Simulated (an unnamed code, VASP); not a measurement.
# SnSe in two plane-wave programs, part 2 of 3

Aim: how closely do two programs agree when they are given the same cell, functional and k mesh? The cell is taken from a series of VASP runs on this material, whose earlier steps may have relaxed, scaled or displaced it; both programs get it as it stands. Other levels of theory on this material are compared in a session of their own.

VASP 6.6.1 and the unnamed code.

So far: The structure; the unnamed code: band structure, r2SCAN with rVV10, spin-orbit coupling.

## Step 3: VASP: band structure, r2SCAN with rVV10, spin-orbit coupling

Level of this step: r2SCAN with rVV10, spin-orbit coupling; plane waves and PAW (Sn_d, Se) (VASP).

The same cell, functional, mesh and smearing now go to VASP, with its own data sets and cutoff.

Lines of VASP's logs that name or quote its potential files are left out.

INCAR reads:

```
SYSTEM = SnSe
PREC = Accurate
ENCUT = 400
EDIFF = 1E-06
NELM = 100
ISMEAR = 0
SIGMA = 0.05
LREAL = .FALSE.
ALGO = Normal
METAGGA = R2SCAN
LUSE_VDW = .TRUE.
IVDW_NL = 2
BPARAM = 11.95
CPARAM = 0.0093
LASPH = .TRUE.
LNONCOLLINEAR = .TRUE.
MAGMOM = 0 0 0 0 0 0 0 0 0 0 0 0 0 0 0 0 0 0 0 0 0 0 0 0
NBANDS = 98
GGA_COMPAT = .FALSE.
LSORBIT = .TRUE.
LORBIT = 11
LWAVE = .FALSE.
LCHARG = .FALSE.
KPAR = 4
```

POSCAR reads:

```
SnSe
1.0
   11.5360300577      0.0000000000      0.0000000000
    0.0000000000      4.1220954806      0.0000000000
    0.0000000000      0.0000000000      4.5860693156
Sn Se
4 4
Direct
    0.6175420852      0.7500000000      0.3821711671
    0.8824579148      0.2500000000      0.8821711671
    0.3824579148      0.2500000000      0.6178288329
    0.1175420852      0.7500000000      0.1178288329
    0.1464903121      0.2500000000      0.5155170547
    0.6464903121      0.2500000000      0.9844829453
    0.3535096879      0.7500000000      0.0155170547
    0.8535096879      0.7500000000      0.4844829453
```

KPOINTS reads:

```
Automatic mesh
0
Gamma
2 5 5
0 0 0
```

KPOINTS_OPT reads:

```
Line mode
12
Line-mode
Reciprocal
  0.00000000   0.00000000   0.00000000 GAMMA
  0.00000000   0.50000000   0.00000000 X

  0.00000000   0.50000000   0.00000000 X
  0.00000000   0.50000000   0.50000000 S

  0.00000000   0.50000000   0.50000000 S
  0.00000000   0.00000000   0.50000000 Y

  0.00000000   0.00000000   0.50000000 Y
  0.00000000   0.00000000   0.00000000 GAMMA

  0.00000000   0.00000000   0.00000000 GAMMA
  0.50000000   0.00000000   0.00000000 Z

  0.50000000   0.00000000   0.00000000 Z
  0.50000000   0.50000000   0.00000000 U

  0.50000000   0.50000000   0.00000000 U
  0.50000000   0.50000000   0.50000000 R

  0.50000000   0.50000000   0.50000000 R
  0.50000000   0.00000000   0.50000000 T

  0.50000000   0.00000000   0.50000000 T
  0.50000000   0.00000000   0.00000000 Z

  0.00000000   0.00000000   0.50000000 Y
  0.50000000   0.00000000   0.50000000 T

  0.50000000   0.50000000   0.00000000 U
  0.00000000   0.50000000   0.00000000 X

  0.00000000   0.50000000   0.50000000 S
  0.50000000   0.50000000   0.50000000 R
```

PAW data sets: Sn_d and Se (PBE family, release 64).

On the command line:

```bash
$ mpirun -np 4 vasp_ncl
```

Log:

```text
[banner, memory and clock lines left out]
running    4 mpi-ranks, on    1 nodes
 distrk:  each k-point on    1 cores,    4 groups
 distr:  one band on    1 cores,    1 groups

 POSCAR found type information on POSCAR SnSe
 POSCAR found :  2 types and       8 ions
|                                                                             |
|               ----> ADVICE to this user running VASP <----                  |
|                                                                             |
|     You have switched on vdW-DFT.                                           |
|     This routine was written and supplied by Jiri Klimes. We recommend      |
|     that you carefully read and cite the following publications:            |
|       J. Klimes, D.R. Bowler, A. Michelides                                 |
|          J. Phys.: Cond Matt. 22 022201 (2010)                              |
|       J. Klimes, D.R. Bowler, A. Michelides                                 |
|          Phys. Rev. B. 83, 195131 (2011)                                    |
|     and references therein.                                                 |
|                                                                             |

|                                                                             |
|               ----> ADVICE to this user running VASP <----                  |
|                                                                             |
|     You enforced a specific xc type in the INCAR file but a different       |
|     [... a line on the potential file left out ...]
|     I HOPE YOU KNOW WHAT YOU ARE DOING!                                     |
|                                                                             |

 LDA part: xc-table for (None), standard interpolation
 POSCAR, INCAR and KPOINTS ok, starting setup
 FFT: planning ... GRIDC
 FFT: planning ... GRID_SOFT
 FFT: planning ... GRID
 WAVECAR not read
 entering main loop
       N       E                     dE             d eps       ncg     rms          rms(c)
Total rVV10 correction in eV:      1.9503493    88.0370346
Total rVV10 correction in eV:      1.9503493    88.0370346
Total rVV10 correction in eV:      1.9503493    88.0370346
Total rVV10 correction in eV:      1.9503493    88.0370346
DAV:   1     0.800587708972E+03    0.80059E+03   -0.30669E+04  3608   0.183E+03
DAV:   2     0.162752083683E+02   -0.78431E+03   -0.76285E+03  3536   0.554E+02
DAV:   3    -0.154382380992E+03   -0.17066E+03   -0.16077E+03  3972   0.216E+02
DAV:   4    -0.170824483076E+03   -0.16442E+02   -0.15993E+02  4200   0.669E+01
DAV:   5    -0.171445068106E+03   -0.62059E+00   -0.61475E+00  4136   0.129E+01    0.785E+00
Total rVV10 correction in eV:      1.9750156    88.0370353
Total rVV10 correction in eV:      1.9750156    88.0370353
Total rVV10 correction in eV:      1.9750156    88.0370353
Total rVV10 correction in eV:      1.9750156    88.0370353
DAV:   6    -0.157952697037E+03    0.13492E+02   -0.42806E+00  4536   0.189E+01    0.524E+00
Total rVV10 correction in eV:      2.0055596    88.0370353
Total rVV10 correction in eV:      2.0055596    88.0370353
Total rVV10 correction in eV:      2.0055596    88.0370353
Total rVV10 correction in eV:      2.0055596    88.0370353
DAV:   7    -0.157996360355E+03   -0.43663E-01   -0.90730E-01  4768   0.396E+00    0.226E+00
Total rVV10 correction in eV:      2.0131769    88.0370353
Total rVV10 correction in eV:      2.0131769    88.0370353
Total rVV10 correction in eV:      2.0131769    88.0370353
Total rVV10 correction in eV:      2.0131769    88.0370353
DAV:   8    -0.158015658458E+03   -0.19298E-01   -0.38518E-02  4326   0.147E+00    0.984E-01
Total rVV10 correction in eV:      2.0146026    88.0370353
Total rVV10 correction in eV:      2.0146026    88.0370353
Total rVV10 correction in eV:      2.0146026    88.0370353
Total rVV10 correction in eV:      2.0146026    88.0370353
DAV:   9    -0.158018000056E+03   -0.23416E-02   -0.12780E-02  4840   0.479E-01    0.340E-01
Total rVV10 correction in eV:      2.0164605    88.0370353
Total rVV10 correction in eV:      2.0164605    88.0370353
Total rVV10 correction in eV:      2.0164605    88.0370353
Total rVV10 correction in eV:      2.0164605    88.0370353
DAV:  10    -0.158019086859E+03   -0.10868E-02   -0.14488E-03  3916   0.220E-01    0.152E-01
Total rVV10 correction in eV:      2.0175330    88.0370353
Total rVV10 correction in eV:      2.0175330    88.0370353
Total rVV10 correction in eV:      2.0175330    88.0370353
Total rVV10 correction in eV:      2.0175330    88.0370353
DAV:  11    -0.158019394408E+03   -0.30755E-03   -0.51679E-04  4052   0.127E-01    0.507E-02
Total rVV10 correction in eV:      2.0180179    88.0370353
Total rVV10 correction in eV:      2.0180179    88.0370353
Total rVV10 correction in eV:      2.0180179    88.0370353
Total rVV10 correction in eV:      2.0180179    88.0370353
DAV:  12    -0.158019446894E+03   -0.52487E-04   -0.78024E-05  4296   0.593E-02    0.168E-02
Total rVV10 correction in eV:      2.0181684    88.0370353
Total rVV10 correction in eV:      2.0181684    88.0370353
Total rVV10 correction in eV:      2.0181684    88.0370353
Total rVV10 correction in eV:      2.0181684    88.0370353
DAV:  13    -0.158019450399E+03   -0.35049E-05   -0.11303E-05  4668   0.230E-02    0.784E-03
Total rVV10 correction in eV:      2.0182910    88.0370353
Total rVV10 correction in eV:      2.0182910    88.0370353
Total rVV10 correction in eV:      2.0182910    88.0370353
Total rVV10 correction in eV:      2.0182910    88.0370353
DAV:  14    -0.158019452441E+03   -0.20413E-05   -0.53177E-06  3958   0.143E-02    0.244E-03
Total rVV10 correction in eV:      2.0182888    88.0370353
Total rVV10 correction in eV:      2.0182888    88.0370353
Total rVV10 correction in eV:      2.0182888    88.0370353
Total rVV10 correction in eV:      2.0182888    88.0370353
DAV:  15    -0.158019452174E+03    0.26673E-06   -0.38713E-07  2202   0.546E-03
Total rVV10 correction in eV:      2.0182764    88.0370353
Total rVV10 correction in eV:      2.0182764    88.0370353
Total rVV10 correction in eV:      2.0182764    88.0370353
Total rVV10 correction in eV:      2.0182764    88.0370353
Total rVV10 correction in eV:      2.0182834    88.0370353
Total rVV10 correction in eV:      2.0182834    88.0370353
Total rVV10 correction in eV:      2.0182834    88.0370353
Total rVV10 correction in eV:      2.0182834    88.0370353
   1 F= -.15801945E+03 E0= -.15801945E+03  d E =-.107356E-10  mag=    -0.0000     0.0000     0.0000
 Start KPOINTS_OPT (optional k-point list driver)
k-point batch [1-18\144]
       N       E                     dE             ncg
DAV:   1     0.527140606907E+04   -0.14969E+05     3664
DAV:   2    -0.907612973433E+04   -0.14348E+05     3528
DAV:   3    -0.121153707049E+05   -0.30392E+04     3954
DAV:   4    -0.124108292627E+05   -0.29546E+03     4088
DAV:   5    -0.124223474672E+05   -0.11518E+02     4184
DAV:   6    -0.124228848750E+05   -0.53741E+00     5188
DAV:   7    -0.124228971284E+05   -0.12253E-01     5094
DAV:   8    -0.124228974743E+05   -0.34593E-03     5244
DAV:   9    -0.124228974808E+05   -0.64648E-05     3280
DAV:  10    -0.124228974812E+05   -0.46414E-06     2534
[...]
k-point batch [127-144\144]
       N       E                     dE             ncg
DAV:   1     0.510406179980E+04   -0.32494E+05     3618
DAV:   2    -0.941511411476E+04   -0.14519E+05     3560
DAV:   3    -0.123968346029E+05   -0.29817E+04     4014
DAV:   4    -0.126616565539E+05   -0.26482E+03     4096
DAV:   5    -0.126713555561E+05   -0.96990E+01     4126
DAV:   6    -0.126718506966E+05   -0.49514E+00     5152
DAV:   7    -0.126718623200E+05   -0.11623E-01     5188
DAV:   8    -0.126718626424E+05   -0.32241E-03     5178
DAV:   9    -0.126718626476E+05   -0.51214E-05     3276
DAV:  10    -0.126718626480E+05   -0.42627E-06     2418
```

[end of part 2 of 3]

[Lines on the potential files, build, host, timing and source positions are cut from VASP's logs without a mark.]

[Logs are printed without paths, hosts, clocks, repeated set-up lines and the standing remarks that a program may print on its own settings, such as how far it seeks lower states.]

[Hosts, paths, dates, database ids (printed as entryN), source tags and the programs' standing remarks are cut or masked in the printed files.]
